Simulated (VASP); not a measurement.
# K2TeCl6 (I4/mmm) in VASP: single point with r2SCAN

Aim: the single point of K2TeCl6 with r2SCAN.

Program: VASP 6.6.1. These are calculated values, not measurements. Logs are shortened: lines on timing, memory, paths and dates and some standing lists are left out, and cuts for length are marked.

### Step 1. The cell of the first run

Symmetry: I4/mmm, No. 139, tetragonal system. Conventional cell: a = 7.177 Å, b = 7.177 Å, c = 10.150 Å, α = 90.00°, β = 90.00°, γ = 90.00°. Within 3.3 Å of Te (site symmetry 4/mmm) lie 6 Cl at 2.54 to 2.55 Å. Within 4.7 Å of K (site symmetry -4m2) lie 12 Cl at 3.59 Å and 4 Te at 4.40 Å. Within 3.3 Å of Cl (site symmetry 4mm) lie 1 Te at 2.54 Å. Within 3.4 Å of Cl (site symmetry m2m) lie 1 Te at 2.55 Å.

### Step 2. Single point, r2SCAN

Contents of POSCAR:

```
K2TeCl6
1.0
    0.0000000000      7.1770230000      0.0000000000
    7.1770230000      0.0000000000      0.0000000000
    3.5885120000      3.5885120000     -5.0749660000
Te K Cl
1 2 6
Direct
    0.0000000000      0.0000000000      0.0000000000
    0.2500000000      0.7500000000      0.5000000000
    0.7500000000      0.2500000000      0.5000000000
    0.2500000000      0.2500000000      0.5000000000
    0.7500000000      0.7500000000      0.5000000000
    0.2510000000      0.2510000000      0.0000000000
    0.2510000000      0.7490000000      0.0000000000
    0.7490000000      0.7490000000      0.0000000000
    0.7490000000      0.2510000000      0.0000000000
```

Contents of INCAR.step1:

```
SYSTEM = K2TeCl6
PREC = Accurate ; ENCUT = 520
ISMEAR = -1 ; SIGMA = 0.1
LREAL = .False. ; LASPH = .True.
NELM = 100 ; NBANDS = 43
GGA = PE ; ALGO = Normal
EDIFF = 1E-4 ; LWAVE = .True.
LCHARG = .False.
```

Contents of INCAR.step2:

```
SYSTEM = K2TeCl6
PREC = Accurate ; ENCUT = 520
EDIFF = 1E-6 ; ISMEAR = -1
SIGMA = 0.1 ; LREAL = .False.
LASPH = .True. ; NELM = 100
ALGO = Normal ; ISIF = 2
LWAVE = .False. ; LCHARG = .False.
METAGGA = R2SCAN ; LMIXTAU = .True.
NBANDS = 43 ; ISTART = 1
```

Contents of KPOINTS:

```
Automatic mesh
0
Gamma
  5 5 5
  0 0 0
```

Potentials or basis: VASP PAW PBE potentials, release 64 (Te, K_sv, Cl).

The run is started by

```bash
> cat potpaw_PBE.64/Te/POTCAR potpaw_PBE.64/K_sv/POTCAR potpaw_PBE.64/Cl/POTCAR > POTCAR
> cp INCAR.step1 INCAR
> mpirun -np 1 vasp_std > vasp.out
> cp INCAR.step2 INCAR
> mpirun -np 1 vasp_std > vasp.out
```

OUTCAR:

```text
SYSTEM = K2TeCl6
   PREC = Accurate
   ENCUT = 520
   EDIFF = 1E-6
   ISMEAR = -1
   LREAL = .False.
   LASPH = .True.
   NELM = 100
   ISIF = 2
   METAGGA = R2SCAN
   ISTART = 1

 ion  position               nearest neighbor table
   1  0.000  0.000  0.000-   5 2.54   4 2.54   7 2.55   8 2.55   9 2.55   6 2.55
   2  0.250  0.750  0.500-
   3  0.750  0.250  0.500-
   4  0.250  0.250  0.500-   1 2.54
   5  0.750  0.750  0.500-   1 2.54
   6  0.251  0.251  0.000-   1 2.55
   7  0.251  0.749  0.000-   1 2.55
   8  0.749  0.749  0.000-   1 2.55
   9  0.749  0.251  0.000-   1 2.55

  LATTYP: Found a face centered cubic cell.
 ALAT       =    10.1498883392

  Lattice vectors:

 A1 = (   3.5885120000,   3.5885120000,  -5.0749660000)
 A2 = (  -3.5885110000,   3.5885120000,  -5.0749660000)
 A3 = (   0.0000000000,   7.1770230000,   0.0000000000)

Analysis of symmetry for initial positions (statically):
=====================================================================
 Subroutine PRICEL returns:
 Original cell was already a primitive cell.

 Routine SETGRP: Setting up the symmetry group for a
 face centered cubic supercell.

 Subroutine GETGRP returns: Found 16 space group operations
 (whereof 16 operations were pure point group operations)
 out of a pool of 48 trial point group operations.

The static configuration has the point symmetry D_4h.

Analysis of symmetry for dynamics (positions and initial velocities):
=====================================================================
 Subroutine PRICEL returns:
 Original cell was already a primitive cell.

 Routine SETGRP: Setting up the symmetry group for a
 face centered cubic supercell.

 Subroutine GETGRP returns: Found 16 space group operations
 (whereof 16 operations were pure point group operations)
 out of a pool of 48 trial point group operations.

The dynamic configuration has the point symmetry D_4h.

 Subroutine INISYM returns: Found 16 space group operations
 (whereof 16 operations are pure point group operations),
 and found     1 'primitive' translations

----------------------------------------------------------------------------------------

                                     Primitive cell

  volume of cell :     261.4098

  direct lattice vectors                    reciprocal lattice vectors
     0.000000000  7.177023000  0.000000000     0.000000000  0.139333537  0.098522841
     7.177023000  0.000000000  0.000000000     0.139333537  0.000000000  0.098522841
     3.588512000  3.588512000 -5.074966000     0.000000000  0.000000000 -0.197045655

  length of vectors
     7.177023000  7.177023000  7.177054873     0.170647546  0.170647546  0.197045655

  position of ions in fractional coordinates (direct lattice)
     0.000000000  0.000000000  0.000000000
     0.250000000  0.750000000  0.500000000
     0.750000000  0.250000000  0.500000000
     0.250000000  0.250000000  0.500000000
     0.750000000  0.750000000  0.500000000
     0.251000000  0.251000000  0.000000000
     0.251000000  0.749000000  0.000000000
     0.749000000  0.749000000  0.000000000
     0.749000000  0.251000000  0.000000000

  ion indices of the primitive-cell ions
   primitive index   ion index
                 1           1
                 2           2
                 3           3
                 4           4
                 5           5
                 6           6
                 7           7
                 8           8
                 9           9

----------------------------------------------------------------------------------------

 KPOINTS: Automatic mesh

Automatic generation of k-mesh.
 Grid dimensions read from file:
 generate k-points for:    5    5    5

 Generating k-lattice:

  Cartesian coordinates                     Fractional coordinates (reciprocal lattice)
     0.000000000  0.027866707  0.019704568     0.200000000  0.000000000  0.000000000
     0.027866707  0.000000000  0.019704568     0.000000000  0.200000000  0.000000000
     0.000000000  0.000000000 -0.039409131     0.000000000  0.000000000  0.200000000

  Length of vectors
     0.034129509  0.034129509  0.039409131

  Shift w.r.t. Gamma in fractional coordinates (k-lattice)
     0.000000000  0.000000000  0.000000000

 Subroutine IBZKPT returns following result:
 ===========================================

 Found     18 irreducible k-points:

 Following reciprocal coordinates:
            Coordinates               Weight
  0.000000  0.000000  0.000000      1.000000
  0.200000  0.000000 -0.000000      8.000000
  0.400000  0.000000  0.000000      8.000000
  0.200000  0.200000 -0.000000      8.000000
  0.400000  0.200000  0.000000     16.000000
 -0.400000  0.200000 -0.000000     16.000000
[... 10 lines left out ...]
  0.000000  0.000000  0.400000      2.000000
 -0.200000  0.000000  0.400000      4.000000
   k-points           NKPTS =     18   k-points in BZ     NKDIM =     18   number of bands    NBANDS=     43
   number of dos      NEDOS =    301   number of ions     NIONS =      9
   total plane-waves  NPLWV = 157464
   dimension x,y,z NGX =    54 NGY =   54 NGZ =   54
   dimension x,y,z NGXF=   108 NGYF=  108 NGZF=  108
   ions per type =               1   2   6
   NGX,Y,Z   is equivalent  to a cutoff of  12.51, 12.51, 12.51 a.u.
   NGXF,Y,Z  is equivalent  to a cutoff of  25.02, 25.02, 25.02 a.u.
 SYSTEM =  K2TeCl6
   PREC   = accura    normal or accurate (medium, high low for compatibility)
   ISTART =      1    job   : 0-new  1-cont  2-samecut
   ICHARG =      0    charge: 1-file 2-atom 10-const
   ISPIN  =      1    spin polarized calculation?
   LNONCOLLINEAR =      F non collinear calculations
   LSORBIT =      F    spin-orbit coupling
   LASPH  =      T    aspherical Exc in radial PAW
   ENCUT  =  520.0 eV  38.22 Ry    6.18 a.u.  13.34 13.34 13.34*2*pi/ulx,y,z
   NELM   =    100;   NELMIN=  2; NELMDL=  0     # of ELM steps
   EDIFF  = 0.1E-05   stopping-criterion for ELM
   LREAL  =      F    real-space projection
   EDIFFG = 0.1E-04   stopping-criterion for IOM
   NSW    =      0    number of steps for IOM
   IBRION =     -1    ionic relax: 0-MD 1-quasi-New 2-CG
   NFREE  =      0    steps in history (QN), initial steepest desc. (CG)
   ISIF   =      2    stress and relaxation
   ISYM   =      2    0-nonsym 1-usesym 2-fastsym
   POTIM  = 0.5000    time-step for ionic-motion
   TEBEG  =    0.0;   TEEND  =   0.0 temperature during run
   PSTRESS=    0.0 pullay stress
   NELECT =      66.0000    total number of electrons
   NUPDOWN=      -1.0000    fix difference up-down
   EMIN   =  10.00;   EMAX   =-10.00  energy-range for DOS
   EFERMI =   0.00;   METHOD = LEGACY
   ISMEAR =    -1;   SIGMA  =   0.10  broadening in eV -4-tet -1-fermi 0-gaus
   EFERMI_NEDOS =   21; number of points for ismear=-14 and -15
   IALGO  =     38    algorithm
   IMIX   =      4    mixing-type and parameters
     AMIX     =   0.40;   BMIX     =  1.00
     AMIX_MAG =   1.60;   BMIX_MAG =  1.00
  volume/ion in A,a.u.               =      29.05       196.01
  Fermi-wavevector in a.u.,A,eV,Ry     =   1.034703  1.955304 14.566526  1.070609
  Thomas-Fermi vector in A             =   2.169011
   LORBIT       =      0    0 simple, 1 ext, 2 COOP (PROOUT), +10 PAW based schemes
   METAGGA = R2SCAN    functional components
   LHFCALC =     F    Hartree Fock is set to
   AEXX    =    0.0000 exact exchange contribution
   IVDW    =     0    specifies the selected vdW correction
   LEPSILON=     F    determine dielectric tensor
   LRPA    =     F    only Hartree local field effects (RPA)
 non-spin polarized calculation
  energy-cutoff  :      520.00
  volume of cell :      261.41
 maximum number of plane-waves:      7119
 NGX is ok and might be reduce to    54
   NGX = 27   NGY = 27   NGZ = 27

 number of electron      65.9999992 magnetization

 Free energy of the ion-electron system (eV)
  ---------------------------------------------------
  ext. energy  EPLUGINS =         0.00000000
  ---------------------------------------------------
  free energy    TOTEN  =       -86.56576269 eV

  energy without entropy =      -86.56576153  energy(sigma->0) =      -86.56576211

 E-fermi :   1.8986     XC(G=0):  -8.4229

 val. band max:        0.4710314421   @ k =   0.4000   0.4000   0.0000
 cond. band min:       3.2191505523   @ k =   0.4000   0.0000   0.0000
 fundamental gap:      2.7481191102
 Fermi energy:         1.8986029550

 k-point     1 :       0.0000    0.0000    0.0000
  band No.  band energies     occupation
      1     -29.6530      2.00000
      2     -29.6517      2.00000
      3     -15.5422      2.00000
      4     -14.3076      2.00000
      5     -14.2782      2.00000
      6     -14.2782      2.00000
[... 35 lines left out ...]
     42       7.7711      0.00000
     43       7.7711      0.00000

 k-point     2 :       0.2000    0.0000   -0.0000
  band No.  band energies     occupation
      1     -29.6529      2.00000
      2     -29.6518      2.00000
      3     -15.5132      2.00000
      4     -14.3572      2.00000
      5     -14.2755      2.00000
      6     -14.2578      2.00000
[... 35 lines left out ...]
     42       8.0186      0.00000
     43       8.0215      0.00000

 k-point     3 :       0.4000    0.0000    0.0000
  band No.  band energies     occupation
      1     -29.6525      2.00000
      2     -29.6521      2.00000
      3     -15.4597      2.00000
      4     -14.4672      2.00000
      5     -14.2354      2.00000
      6     -14.2149      2.00000
[... 643 lines left out ...]
      6     -14.3023      2.00000
[... 35 lines left out ...]
     42       8.9248      0.00000
     43       8.9266      0.00000

 k-point    18 :      -0.2000    0.0000    0.4000
  band No.  band energies     occupation
      1     -29.6525      2.00000
      2     -29.6522      2.00000
      3     -15.4224      2.00000
      4     -14.3736      2.00000
      5     -14.3269      2.00000
      6     -14.2796      2.00000
[... 35 lines left out ...]
     42       8.9478      0.00000
     43       8.9822      0.00000

------------------------ aborting loop because EDIFF is reached ----------------------------------------

  FORCE on cell =-STRESS in cart. coord.  units (eV):
  Direction    XX          YY          ZZ          XY          YZ          ZX
  --------------------------------------------------------------------------------------
  -------------------------------------------------------------------------------------
  Total       -0.2720071     -0.2720071      0.0707258      0.0000000     -0.0000000     -0.0000000
  in kB       -1.6671283     -1.6671283      0.4334774      0.0000000     -0.0000000     -0.0000000
  external PRESSURE =      -0.9669264 kB  Pullay stress =       0.0000000 kB

 VOLUME and BASIS-vectors are now :
 -----------------------------------------------------------------------------
  energy-cutoff  :      520.00
  volume of cell :      261.41
      direct lattice vectors                 reciprocal lattice vectors
     0.000000000  7.177023000  0.000000000     0.000000000  0.139333537  0.098522841
     7.177023000  0.000000000  0.000000000     0.139333537  0.000000000  0.098522841
     3.588512000  3.588512000 -5.074966000     0.000000000  0.000000000 -0.197045655

 POSITION                                       TOTAL-FORCE (eV/Angst)
 -----------------------------------------------------------------------------------
      0.00000      0.00000      0.00000         0.000000      0.000000      0.000000
      7.17702      3.58851     -2.53748        -0.000000      0.000000      0.000000
      3.58851      7.17702     -2.53748         0.000000      0.000000      0.000000
      3.58851      3.58851     -2.53748        -0.000000     -0.000000      0.005767
      7.17702      7.17702     -2.53748         0.000000      0.000000     -0.005767
      1.80143      1.80143      0.00000        -0.052455     -0.052455      0.000000
      5.37559      1.80143      0.00000         0.052455     -0.052455      0.000000
      5.37559      5.37559      0.00000         0.052455      0.052455     -0.000000
      1.80143      5.37559      0.00000        -0.052455      0.052455     -0.000000
 -----------------------------------------------------------------------------------
    total drift:                                0.000000     -0.000000      0.000000

  FREE ENERGIE OF THE ION-ELECTRON SYSTEM (eV)
  ---------------------------------------------------
  free  energy   TOTEN  =       -86.5657626931 eV

  energy  without entropy=      -86.5657615321  energy(sigma->0) =      -86.56576211
```

Run time: 17 min. Hardware: 1 thread of AMD EPYC 7R13 (Zen 3), shared host; peak memory 0.5 GiB.

Results:

```yaml
Free_energy: -86.5658 eV
Pressure: -0.1 GPa
Largest_force: 0.074 eV/Å
Band_gap_on_the_k_mesh: 2.75 eV (least direct gap 3.07 eV)
```

Forces on the atoms (eV/Å):
```
Te   0.000  0.000  0.000
K    0.000  0.000  0.000
K    0.000  0.000  0.000
Cl   0.000  0.000  0.006
Cl   0.000  0.000 -0.006
Cl  -0.052 -0.052  0.000
Cl   0.052 -0.052  0.000
Cl   0.052  0.052  0.000
Cl  -0.052  0.052  0.000
```

Caveat: the PAW data sets were made with another functional, which shifts forces and pressure a little; spin-orbit coupling is left out, which moves the levels of the heavy elements; an odd mesh through Γ misses points on the zone boundary, where band edges can lie.
